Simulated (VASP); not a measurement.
# PbO (Litharge) (P4/nmm) in VASP: a series of runs, part 2 of 2

VASP 6.6.1. The steps go on from the part before.

## Step 3: Relaxation of cell and atoms, PBE+D3(BJ)

This run uses another cell than the first one, of 19.94 Å³/atom, 0.981 times its volume.

INCAR

```
  PREC = Accurate
  ENCUT = 600
  EDIFF = 1E-6
  ISMEAR = 0
  SIGMA = 0.02
  LREAL = F
  LASPH = T
  NELM = 80
  ALGO = Normal
  ISIF = 3
  LWAVE = F
  LCHARG = F
  GGA = PE
  IVDW = 12
  IBRION = 2
  NSW = 80
  EDIFFG = -0.005
```

KPOINTS

```
Automatic mesh
0
Gamma
  6 6 6
```

POSCAR

```
PbO
1.0
    3.9900000000      0.0000000000      0.0000000000
    0.0000000000      3.9900000000      0.0000000000
    0.0000000000      0.0000000000      5.0100000000
Pb O
2 2
Direct
    0.0000000000      0.5000000000      0.2400000000
    0.5000000000      0.0000000000      0.7600000000
    0.0000000000      0.0000000000      0.0000000000
    0.5000000000      0.5000000000      0.0000000000
```

Potentials or basis: VASP PAW PBE potentials, release 64 (Pb_d, O).

The run is started by

```sh
> cat potpaw_PBE.64/Pb_d/POTCAR potpaw_PBE.64/O/POTCAR > POTCAR
> mpirun -np 1 vasp_std > vasp.out
```

OUTCAR:

```text
PREC = Accurate
   ENCUT = 600
   EDIFF = 1E-6
   ISMEAR = 0
   LREAL = F
   LASPH = T
   NELM = 80
   ISIF = 3
   GGA = PE
   IVDW = 12
   IBRION = 2
   NSW = 80
   EDIFFG = -0.005
 IVDW          = 12

 ion  position               nearest neighbor table
   1  0.000  0.500  0.240-   3 2.33   4 2.33   3 2.33   4 2.33   2 3.71   2 3.71   2 3.71   2 3.71
                             2 3.84   2 3.84   2 3.84   2 3.84
   2  0.500  0.000  0.760-   3 2.33   4 2.33   4 2.33   3 2.33   1 3.71   1 3.71   1 3.71   1 3.71
                             1 3.84   1 3.84   1 3.84   1 3.84
   3  0.000  0.000  0.000-   1 2.33   2 2.33   1 2.33   2 2.33
   4  0.500  0.500  0.000-   1 2.33   2 2.33   2 2.33   1 2.33

  LATTYP: Found a simple tetragonal cell.
 ALAT       =     3.9900000000
 C/A-ratio  =     1.2556390977

  Lattice vectors:

 A1 = (   3.9900000000,   0.0000000000,   0.0000000000)
 A2 = (   0.0000000000,   3.9900000000,   0.0000000000)
 A3 = (   0.0000000000,   0.0000000000,   5.0100000000)

Analysis of symmetry for initial positions (statically):
=====================================================================
 Subroutine PRICEL returns:
 Original cell was already a primitive cell.

 Routine SETGRP: Setting up the symmetry group for a
 simple tetragonal supercell.

 Subroutine GETGRP returns: Found 16 space group operations
 (whereof  8 operations were pure point group operations)
 out of a pool of 16 trial point group operations.

The static configuration has the point symmetry D_2d.
 The point group associated with its full space group is D_4h.

Analysis of symmetry for dynamics (positions and initial velocities):
=====================================================================
 Subroutine PRICEL returns:
 Original cell was already a primitive cell.

 Routine SETGRP: Setting up the symmetry group for a
 simple tetragonal supercell.

 Subroutine GETGRP returns: Found 16 space group operations
 (whereof  8 operations were pure point group operations)
 out of a pool of 16 trial point group operations.

The dynamic configuration has the point symmetry D_2d.
 The point group associated with its full space group is D_4h.

 Subroutine INISYM returns: Found 16 space group operations
 (whereof  8 operations are pure point group operations),
 and found     1 'primitive' translations

----------------------------------------------------------------------------------------

                                     Primitive cell

  volume of cell :      79.7597

  direct lattice vectors                    reciprocal lattice vectors
     3.990000000  0.000000000  0.000000000     0.250626566  0.000000000  0.000000000
     0.000000000  3.990000000  0.000000000     0.000000000  0.250626566  0.000000000
     0.000000000  0.000000000  5.010000000     0.000000000  0.000000000  0.199600798

  length of vectors
     3.990000000  3.990000000  5.010000000     0.250626566  0.250626566  0.199600798

  position of ions in fractional coordinates (direct lattice)
     0.000000000  0.500000000  0.240000000
     0.500000000  0.000000000  0.760000000
     0.000000000  0.000000000  0.000000000
     0.500000000  0.500000000  0.000000000

  ion indices of the primitive-cell ions
   primitive index   ion index
                 1           1
                 2           2
                 3           3
                 4           4

----------------------------------------------------------------------------------------

 KPOINTS: Automatic mesh

Automatic generation of k-mesh.
 Grid dimensions read from file:
[... 24 lines left out ...]
  0.333333  0.000000  0.000000      4.000000
  0.500000  0.000000  0.000000      2.000000
  0.166667  0.166667  0.000000      4.000000
  0.333333  0.166667  0.000000      8.000000
[... 16 lines left out ...]
  0.333333  0.000000  0.333333      8.000000
  0.500000  0.000000  0.333333      4.000000
 [... further k-points ...]
   k-points           NKPTS =     40   k-points in BZ     NKDIM =     40   number of bands    NBANDS=     24
   number of dos      NEDOS =    301   number of ions     NIONS =      4
   total plane-waves  NPLWV =  40960
   dimension x,y,z NGX =    32 NGY =   32 NGZ =   40
   dimension x,y,z NGXF=    64 NGYF=   64 NGZF=   80
   ions per type =               2   2
   NGX,Y,Z   is equivalent  to a cutoff of  13.33, 13.33, 13.27 a.u.
   NGXF,Y,Z  is equivalent  to a cutoff of  26.67, 26.67, 26.55 a.u.
 SYSTEM =  unknown system
   PREC   = accura    normal or accurate (medium, high low for compatibility)
   ISTART =      0    job   : 0-new  1-cont  2-samecut
   ICHARG =      2    charge: 1-file 2-atom 10-const
   ISPIN  =      1    spin polarized calculation?
   LNONCOLLINEAR =      F non collinear calculations
   LSORBIT =      F    spin-orbit coupling
   LASPH  =      T    aspherical Exc in radial PAW
   ENCUT  =  600.0 eV  44.10 Ry    6.64 a.u.   7.97  7.97 10.01*2*pi/ulx,y,z
   NELM   =     80;   NELMIN=  2; NELMDL= -5     # of ELM steps
   EDIFF  = 0.1E-05   stopping-criterion for ELM
   LREAL  =      F    real-space projection
   EDIFFG = -.5E-02   stopping-criterion for IOM
   NSW    =     80    number of steps for IOM
   IBRION =      2    ionic relax: 0-MD 1-quasi-New 2-CG
   NFREE  =      1    steps in history (QN), initial steepest desc. (CG)
   ISIF   =      3    stress and relaxation
   ISYM   =      2    0-nonsym 1-usesym 2-fastsym
   POTIM  = 0.5000    time-step for ionic-motion
   TEBEG  =    0.0;   TEEND  =   0.0 temperature during run
   PSTRESS=    0.0 pullay stress
   NELECT =      40.0000    total number of electrons
   NUPDOWN=      -1.0000    fix difference up-down
   EMIN   =  10.00;   EMAX   =-10.00  energy-range for DOS
   EFERMI =   0.00;   METHOD = LEGACY
   ISMEAR =     0;   SIGMA  =   0.02  broadening in eV -4-tet -1-fermi 0-gaus
   EFERMI_NEDOS =   21; number of points for ismear=-14 and -15
   IALGO  =     38    algorithm
   IMIX   =      4    mixing-type and parameters
     AMIX     =   0.40;   BMIX     =  1.00
     AMIX_MAG =   1.60;   BMIX_MAG =  1.00
  volume/ion in A,a.u.               =      19.94       134.56
  Fermi-wavevector in a.u.,A,eV,Ry     =   1.300670  2.457909 23.017539  1.691741
  Thomas-Fermi vector in A             =   2.431853
   LORBIT       =      0    0 simple, 1 ext, 2 COOP (PROOUT), +10 PAW based schemes
   GGA     = PE    functional components
   LHFCALC =     F    Hartree Fock is set to
   AEXX    =    0.0000 exact exchange contribution
   IVDW    =    12    specifies the selected vdW correction
   LEPSILON=     F    determine dielectric tensor
   LRPA    =     F    only Hartree local field effects (RPA)
 conjugate gradient relaxation of ions
 non-spin polarized calculation
 Gauss-broadening in eV      SIGMA  =   0.02
  energy-cutoff  :      600.00
  volume of cell :       79.76
 maximum number of plane-waves:      2680
 NGX is ok and might be reduce to    32
   NGX = 15   NGY = 15   NGZ = 21

--------------------------------------- Ionic step        1  -------------------------------------------

 number of electron      40.0000002 magnetization

 Free energy of the ion-electron system (eV)
  ---------------------------------------------------
  ext. energy  EPLUGINS =         0.00000000
  ---------------------------------------------------
  free energy    TOTEN  =       -21.44166714 eV

  energy without entropy =      -21.44166714  energy(sigma->0) =      -21.44166714

------------------------ aborting loop because EDIFF is reached ----------------------------------------

 Edisp (eV)   -0.95200

 E8    (eV) :    -0.4363
[... 111 lines left out ...]
  FREE ENERGIE OF THE ION-ELECTRON SYSTEM (eV)
  ---------------------------------------------------
  free  energy   TOTEN  =       -22.3984419904 eV

  energy  without entropy=      -22.3984419903  energy(sigma->0) =      -22.39844199

[... ionic steps 4 to 11 ...]

--------------------------------------- Ionic step       12  -------------------------------------------

 number of electron      40.0000011 magnetization

------------------------ aborting loop because EDIFF is reached ----------------------------------------
[... 79 lines left out ...]
--------------------------------------- Ionic step       14  -------------------------------------------

 number of electron      40.0000011 magnetization

 Free energy of the ion-electron system (eV)
  ---------------------------------------------------
  ext. energy  EPLUGINS =         0.00000000
  ---------------------------------------------------
  free energy    TOTEN  =       -21.46160596 eV

  energy without entropy =      -21.46160596  energy(sigma->0) =      -21.46160596

 E-fermi :   4.9887     XC(G=0):  -9.7644

 val. band max:        4.8491834361   @ k =   0.1667   0.0000   0.0000
 cond. band min:       6.1098133882   @ k =   0.5000   0.5000   0.0000
 fundamental gap:      1.2606299521
 Fermi energy:         4.9887338868

 k-point     1 :       0.0000    0.0000    0.0000
  band No.  band energies     occupation
      1     -13.1956      2.00000
      2     -12.7605      2.00000
      3     -11.0693      2.00000
      4     -11.0693      2.00000
      5     -11.0187      2.00000
      6     -10.9779      2.00000
[... 637 lines left out ...]
     23      11.1534      0.00000
     24      11.1534      0.00000

 [... further k-points ...]

------------------------ aborting loop because EDIFF is reached ----------------------------------------

 Edisp (eV)   -0.93954

 E8    (eV) :    -0.4308
[... 27 lines left out ...]
  FREE ENERGIE OF THE ION-ELECTRON SYSTEM (eV)
  ---------------------------------------------------
  free  energy   TOTEN  =       -22.4011481596 eV

  energy  without entropy=      -22.4011481596  energy(sigma->0) =      -22.40114816

 reached required accuracy - stopping structural energy minimisation
```

CONTCAR:

```text
PbO
   1.00000000000000
     4.0360547557471200    0.0000000000000000    0.0000000000000000
     0.0000000000000000    4.0360547557471200    0.0000000000000000
     0.0000000000000000    0.0000000000000000    4.9610324418595111
  Pb              O
     2     2
Direct
     0.0000000000000000    0.5000000000000000    0.2393771189301197
     0.5000000000000000    0.0000000000000000    0.7606228810698805
     0.0000000000000000    0.0000000000000000    0.0000000000000000
     0.5000000000000000    0.5000000000000000    0.0000000000000000

  0.00000000E+00  0.00000000E+00  0.00000000E+00
  0.00000000E+00  0.00000000E+00  0.00000000E+00
  0.00000000E+00  0.00000000E+00  0.00000000E+00
  0.00000000E+00  0.00000000E+00  0.00000000E+00
```

Wall time 7.5 min (1 thread of Intel Xeon Platinum 8488C (Sapphire Rapids), shared host); peak memory 0.26 GiB.

Results:

* Free energy: -22.4011 eV
* Relaxed volume: 20.20 Å³/atom
* Relaxed cell: a = 4.036 Å, b = 4.036 Å, c = 4.961 Å, α = 90.00°, β = 90.00°, γ = 90.00°
* Space group after relaxing (to 0.05 Å): P4/nmm (No. 129)
* Energy gained by relaxing: 1.9 meV/atom
* Ionic steps: 14
* Pressure after relaxing: 0.0 GPa
* Largest force after relaxing: 0.004 eV/Å
* Band gap on the k mesh: 1.26 eV, indirect (least direct gap 2.15 eV)
* Dispersion energy per atom: -0.235 eV

Forces in eV/Å, atoms in the order of the input:
```
Pb   0.000  0.000  0.004
Pb   0.000  0.000 -0.004
O    0.000  0.000  0.000
O    0.000  0.000  0.000
```

Step by step:
```csv
step,energy change (eV),largest force (eV/Å),pressure (GPa),volume (Å³)
1,0.0000,0.0390,1.10,79.76
2,-0.0039,0.2133,-0.63,81.35
3,-0.0048,0.1388,-0.13,80.87
4,-0.0069,0.0491,-0.04,81.05
5,-0.0073,0.0325,0.03,81.21
6,-0.0073,0.0118,-0.02,81.17
7,-0.0073,0.0082,-0.01,81.17
8,-0.0074,0.0062,-0.02,81.15
9,-0.0074,0.0002,-0.04,81.09
10,-0.0075,0.0123,-0.09,80.98
11,-0.0075,0.0113,-0.07,80.96
12,-0.0075,0.0051,-0.04,80.90
13,-0.0075,0.0057,0.02,80.78
14,-0.0075,0.0041,0.02,80.81
```

Final structure:
```yaml
crystal:
  lattice:
    - [4.03605, 0.00000, 0.00000]
    - [0.00000, 4.03605, 0.00000]
    - [0.00000, 0.00000, 4.96103]
  atoms:
    - { symbol: Pb, position: [0.00000, 0.50000, 0.23938] }
    - { symbol: Pb, position: [0.50000, 0.00000, 0.76062] }
    - { symbol: O, position: [0.00000, 0.00000, 0.00000] }
    - { symbol: O, position: [0.50000, 0.50000, 0.00000] }
```

Caveat: spin-orbit coupling is left out, which as a rule narrows the gap of such compounds by several tenths of an eV. As with any semilocal functional, this PBE gap is likely too small.
